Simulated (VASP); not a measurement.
# BeCo in VASP: reference runs

Reference runs on BeCo: the cell as given.

Everything below comes from runs of VASP 6.6.1. Logs are shortened: lines on timing, memory, paths and dates and some standing lists are left out, and cuts for length are marked.

## 1. The cell of the first run

The cell holds a slab with vacuum, 12 atoms: a = 2.606 Å, b = 3.685 Å, c = 24.214 Å, α = 90.00°, β = 90.00°, γ = 90.00°.

## 2. Single point, PBE, collinear spin, ferromagnetic start (the (1 1 0) slab of BeCo, cut from the database cell, not relaxed)

Contents of INCAR:

```
SYSTEM = BeCo
PREC = Accurate
ENCUT = 520
EDIFF = 1E-7
ISMEAR = -1
SIGMA = 0.05
LREAL = .FALSE.
LASPH = .TRUE.
NELM = 120
ALGO = Normal
ISIF = 2
LWAVE = .FALSE.
LCHARG = .TRUE.
ISPIN = 2
MAGMOM = 0 0 0 0 0 0 2 2 2 2 2 2
LORBIT = 11
LMAXMIX = 4
LDIPOL = .TRUE.
IDIPOL = 3
DIPOL = 0.5 0.5 0.500
GGA = PE
LELF = .TRUE.
LVHAR = .TRUE.
LVACPOTAV = .TRUE.
NBANDS = 49
```

Contents of KPOINTS:

```
regular mesh
0
G
  10 7 1
  0 0 0
```

Contents of POSCAR:

```
BeCo
1.0
    2.6060000000      0.0000000000      0.0000000000
    0.0000000000      3.6854405435      0.0000000000
    0.0000000000      0.0000000000     24.2136013589
Be Co
6 6
Direct
    0.0000000000      0.5000000000      0.3097432674
    0.0000000000      0.0000000000      0.3858459604
    0.0000000000      0.5000000000      0.4619486535
    0.0000000000      0.0000000000      0.5380513465
    0.0000000000      0.5000000000      0.6141540396
    0.0000000000      0.0000000000      0.6902567326
    0.5000000000      0.0000000000      0.3097432674
    0.5000000000      0.5000000000      0.3858459604
    0.5000000000      0.0000000000      0.4619486535
    0.5000000000      0.5000000000      0.5380513465
    0.5000000000      0.0000000000      0.6141540396
    0.5000000000      0.5000000000      0.6902567326
```

Potentials or basis: VASP PAW PBE potentials, release 64 (Be, Co).

Started as:

```
> cat potpaw_PBE.64/Be/POTCAR potpaw_PBE.64/Co/POTCAR > POTCAR
> mpirun -np 1 vasp_std > vasp.out
```

OUTCAR:

```text
SYSTEM = BeCo
   PREC = Accurate
   ENCUT = 520
   EDIFF = 1E-7
   ISMEAR = -1
   LREAL = .FALSE.
   LASPH = .TRUE.
   NELM = 120
   ISIF = 2
   ISPIN = 2
   LORBIT = 11
   GGA = PE

 ion  position               nearest neighbor table
   1  0.000  0.500  0.310-   8 2.26   8 2.26   7 2.26   7 2.26   7 2.26   7 2.26
   2  0.000  0.000  0.386-   7 2.26   7 2.26   8 2.26   8 2.26   8 2.26   8 2.26   9 2.26   9 2.26

   3  0.000  0.500  0.462-  10 2.26  10 2.26   9 2.26   9 2.26   9 2.26   9 2.26   8 2.26   8 2.26

   4  0.000  0.000  0.538-   9 2.26   9 2.26  10 2.26  10 2.26  10 2.26  10 2.26  11 2.26  11 2.26

   5  0.000  0.500  0.614-  12 2.26  12 2.26  11 2.26  11 2.26  11 2.26  11 2.26  10 2.26  10 2.26

   6  0.000  0.000  0.690-  11 2.26  11 2.26  12 2.26  12 2.26  12 2.26  12 2.26
   7  0.500  0.000  0.310-   2 2.26   2 2.26   1 2.26   1 2.26   1 2.26   1 2.26   8 2.61   8 2.61

   8  0.500  0.500  0.386-   1 2.26   1 2.26   2 2.26   2 2.26   2 2.26   2 2.26   3 2.26   3 2.26
                             7 2.61   7 2.61   9 2.61   9 2.61
   9  0.500  0.000  0.462-   4 2.26   4 2.26   3 2.26   3 2.26   3 2.26   3 2.26   2 2.26   2 2.26
                            10 2.61  10 2.61   8 2.61   8 2.61
  10  0.500  0.500  0.538-   3 2.26   3 2.26   4 2.26   4 2.26   4 2.26   4 2.26   5 2.26   5 2.26
                             9 2.61   9 2.61  11 2.61  11 2.61
  11  0.500  0.000  0.614-   6 2.26   6 2.26   5 2.26   5 2.26   5 2.26   5 2.26   4 2.26   4 2.26
                            12 2.61  12 2.61  10 2.61  10 2.61
  12  0.500  0.500  0.690-   5 2.26   5 2.26   6 2.26   6 2.26   6 2.26   6 2.26  11 2.61  11 2.61

  LATTYP: Found a simple orthorhombic cell.
 ALAT       =     2.6060000000
 B/A-ratio  =     1.4142135624
 C/A-ratio  =     9.2914817187

  Lattice vectors:

 A1 = (   2.6060000000,   0.0000000000,   0.0000000000)
 A2 = (   0.0000000000,   3.6854405435,   0.0000000000)
 A3 = (   0.0000000000,   0.0000000000,  24.2136013589)

Analysis of symmetry for initial positions (statically):
=====================================================================
 Subroutine PRICEL returns:
 Original cell was already a primitive cell.

 Routine SETGRP: Setting up the symmetry group for a
 simple orthorhombic supercell.

 Subroutine GETGRP returns: Found  8 space group operations
 (whereof  4 operations were pure point group operations)
 out of a pool of  8 trial point group operations.

The static configuration has the point symmetry C_2v.
 The point group associated with its full space group is D_2h.

Analysis of symmetry for dynamics (positions and initial velocities):
=====================================================================
 Subroutine PRICEL returns:
 Original cell was already a primitive cell.

 Routine SETGRP: Setting up the symmetry group for a
 simple orthorhombic supercell.

 Subroutine GETGRP returns: Found  8 space group operations
 (whereof  4 operations were pure point group operations)
 out of a pool of  8 trial point group operations.

The dynamic configuration has the point symmetry C_2v.
 The point group associated with its full space group is D_2h.

Analysis of structural, dynamic, and magnetic symmetry:
=====================================================================
 Subroutine PRICEL returns:
 Original cell was already a primitive cell.

 Routine SETGRP: Setting up the symmetry group for a
 simple orthorhombic supercell.

 Subroutine GETGRP returns: Found  8 space group operations
 (whereof  4 operations were pure point group operations)
 out of a pool of  8 trial point group operations.

The overall configuration has the point symmetry C_2v.
 The point group associated with its full space group is D_2h.

 Subroutine INISYM returns: Found  8 space group operations
 (whereof  4 operations are pure point group operations),
 and found     1 'primitive' translations

----------------------------------------------------------------------------------------

                                     Primitive cell

  volume of cell :     232.5537

  direct lattice vectors                    reciprocal lattice vectors
     2.606000000  0.000000000  0.000000000     0.383729854  0.000000000  0.000000000
     0.000000000  3.685440543  0.000000000     0.000000000  0.271337982  0.000000000
     0.000000000  0.000000000 24.213601359     0.000000000  0.000000000  0.041299102

[... 108 lines left out ...]
   ISIF   =      2    stress and relaxation
   ISYM   =      2    0-nonsym 1-usesym 2-fastsym
   POTIM  = 0.5000    time-step for ionic-motion
   TEBEG  =    0.0;   TEEND  =   0.0 temperature during run
   PSTRESS=    0.0 pullay stress
   NELECT =      66.0000    total number of electrons
   NUPDOWN=      -1.0000    fix difference up-down
   EMIN   =  10.00;   EMAX   =-10.00  energy-range for DOS
   EFERMI =   0.00;   METHOD = LEGACY
   ISMEAR =    -1;   SIGMA  =   0.05  broadening in eV -4-tet -1-fermi 0-gaus
   EFERMI_NEDOS =   21; number of points for ismear=-14 and -15
   IALGO  =     38    algorithm
   IMIX   =      4    mixing-type and parameters
     AMIX     =   0.40;   BMIX     =  1.00
     AMIX_MAG =   1.60;   BMIX_MAG =  1.00
  volume/ion in A,a.u.               =      19.38       130.78
  Fermi-wavevector in a.u.,A,eV,Ry     =   1.075842  2.033046 15.747867  1.157436
  Thomas-Fermi vector in A             =   2.211710
   LORBIT       =     11    0 simple, 1 ext, 2 COOP (PROOUT), +10 PAW based schemes
   GGA     = PE    functional components
   LHFCALC =     F    Hartree Fock is set to
   AEXX    =    0.0000 exact exchange contribution
   IVDW    =     0    specifies the selected vdW correction
   LEPSILON=     F    determine dielectric tensor
   LRPA    =     F    only Hartree local field effects (RPA)
 spin polarized calculation
  energy-cutoff  :      520.00
  volume of cell :      232.55
 maximum number of plane-waves:      6312
 NGX is ok and might be reduce to    20
   NGX =  9   NGY = 13   NGZ = 91

 number of electron      65.9999982 magnetization      10.0174313

 number of electron      65.9999982 magnetization       2.8199458

 dipolmoment           0.000000      0.000000      0.000000 electrons x Angstroem

 Free energy of the ion-electron system (eV)
  ---------------------------------------------------
  ext. energy  EPLUGINS =         0.00000000
  ---------------------------------------------------
  free energy    TOTEN  =       -65.19716563 eV

  energy without entropy =      -65.09613649  energy(sigma->0) =      -65.14665106

 E-fermi :   1.4422     XC(G=0):  -6.5596

 val. band max:        1.4398200357   @ k =   0.4000   0.0000   0.0000
 cond. band min:       1.4457310218   @ k =   0.0000   0.2857   0.0000
 fundamental gap:      0.0059109861
 Fermi energy:         1.4421847136

 spin component 1

 k-point     1 :       0.0000    0.0000    0.0000
  band No.  band energies     occupation
      1      -7.8288      1.00000
      2      -7.1761      1.00000
      3      -6.0611      1.00000
      4      -4.6529      1.00000
      5      -3.3050      1.00000
      6      -2.7700      1.00000
[... 1141 lines left out ...]
     44       6.9366      0.00000
     45       7.2847      0.00000
 Fermi energy:         1.4421847136

 spin component 2

 k-point     1 :       0.0000    0.0000    0.0000
  band No.  band energies     occupation
      1      -7.8406      1.00000
      2      -7.2004      1.00000
      3      -6.0771      1.00000
      4      -4.6489      1.00000
      5      -3.2178      1.00000
      6      -2.6021      1.00000
[... 1141 lines left out ...]
     44       6.9622      0.00000
     45       7.5740      0.00000
 [bands above 45 left out]

------------------------ aborting loop because EDIFF is reached ----------------------------------------

  FORCE on cell =-STRESS in cart. coord.  units (eV):
  Direction    XX          YY          ZZ          XY          YZ          ZX
  --------------------------------------------------------------------------------------
  -------------------------------------------------------------------------------------
  Total       -5.2132433     -4.0494679     -2.9491070      0.0000000      0.0000000      0.0000000
  in kB      -35.9166125    -27.8987882    -20.3178573      0.0000000      0.0000000      0.0000000
  external PRESSURE =     -28.0444193 kB  Pullay stress =       0.0000000 kB

 VOLUME and BASIS-vectors are now :
 -----------------------------------------------------------------------------
  energy-cutoff  :      520.00
  volume of cell :      232.55
      direct lattice vectors                 reciprocal lattice vectors
     2.606000000  0.000000000  0.000000000     0.383729854  0.000000000  0.000000000
     0.000000000  3.685440543  0.000000000     0.000000000  0.271337982  0.000000000
     0.000000000  0.000000000 24.213601359     0.000000000  0.000000000  0.041299102

 POSITION                                       TOTAL-FORCE (eV/Angst)
 -----------------------------------------------------------------------------------
      0.00000      1.84272      7.50000         0.000000      0.000000      0.256659
      0.00000      0.00000      9.34272         0.000000      0.000000      0.136507
      0.00000      1.84272     11.18544         0.000000      0.000000     -0.014315
      0.00000      0.00000     13.02816         0.000000      0.000000      0.014315
      0.00000      1.84272     14.87088         0.000000      0.000000     -0.136507
      0.00000      0.00000     16.71360         0.000000      0.000000     -0.256659
      1.30300      0.00000      7.50000         0.000000      0.000000      0.190756
      1.30300      1.84272      9.34272         0.000000      0.000000     -0.337606
      1.30300      0.00000     11.18544         0.000000      0.000000     -0.022373
      1.30300      1.84272     13.02816         0.000000      0.000000      0.022373
      1.30300      0.00000     14.87088         0.000000      0.000000      0.337606
      1.30300      1.84272     16.71360         0.000000      0.000000     -0.190756
 -----------------------------------------------------------------------------------
    total drift:                               -0.000000      0.000000     -0.000000

  FREE ENERGIE OF THE ION-ELECTRON SYSTEM (eV)
  ---------------------------------------------------
  free  energy   TOTEN  =       -65.1971656266 eV

  energy  without entropy=      -65.0961364908  energy(sigma->0) =      -65.14665106

 vacuum level on the upper side and lower side of the slab         6.398         6.398

 total charge

# of ion       s       p       d       tot
------------------------------------------
    1        0.459   0.605   0.000   1.064
    2        0.452   0.710   0.000   1.162
    3        0.454   0.713   0.000   1.167
    4        0.454   0.713   0.000   1.167
    5        0.452   0.710   0.000   1.162
    6        0.459   0.605   0.000   1.064
    7        0.457   0.421   7.366   8.243
    8        0.472   0.556   7.417   8.445
    9        0.473   0.558   7.422   8.452
   10        0.473   0.558   7.422   8.452
   11        0.472   0.556   7.417   8.445
   12        0.457   0.421   7.366   8.243
--------------------------------------------------
tot          5.532   7.125  44.408  57.065

 magnetization (x)

# of ion       s       p       d       tot
------------------------------------------
    1       -0.011  -0.033   0.000  -0.044
    2       -0.008  -0.024   0.000  -0.032
    3       -0.004  -0.011   0.000  -0.015
    4       -0.004  -0.011   0.000  -0.015
    5       -0.008  -0.024   0.000  -0.032
    6       -0.011  -0.033   0.000  -0.044
    7        0.002  -0.006   0.917   0.913
    8        0.001  -0.007   0.458   0.452
    9       -0.002   0.001   0.172   0.172
   10       -0.002   0.001   0.172   0.172
   11        0.001  -0.007   0.458   0.452
   12        0.002  -0.006   0.917   0.913
--------------------------------------------------
tot         -0.041  -0.161   3.093   2.891
```

It took 25 min on 1 thread of Intel Xeon Platinum 8488C (Sapphire Rapids), shared host; peak memory 0.62 GiB.

What came out:

* Free energy: -65.1972 eV
* Largest force: 0.338 eV/Å
* Band gap on the k mesh: none (metal or under the smearing width)
* Net moment: 2.82 μB per cell
* Site moments: Be -0.04, -0.03, -0.01; Co +0.91, +0.45, +0.17 μB
* Valence electrons inside the program's atomic spheres: Be 1.06, 1.16, 1.17; Co 8.24, 8.45
* Work function of the upper face: 4.96 eV
* Work function of the lower face: 4.96 eV

Forces on the atoms (eV/Å):
```
Be   0.000  0.000  0.257
Be   0.000  0.000  0.137
Be   0.000  0.000 -0.014
Be   0.000  0.000  0.014
Be   0.000  0.000 -0.137
Be   0.000  0.000 -0.257
Co   0.000  0.000  0.191
Co   0.000  0.000 -0.338
Co   0.000  0.000 -0.022
Co   0.000  0.000  0.022
Co   0.000  0.000  0.338
Co   0.000  0.000 -0.191
```
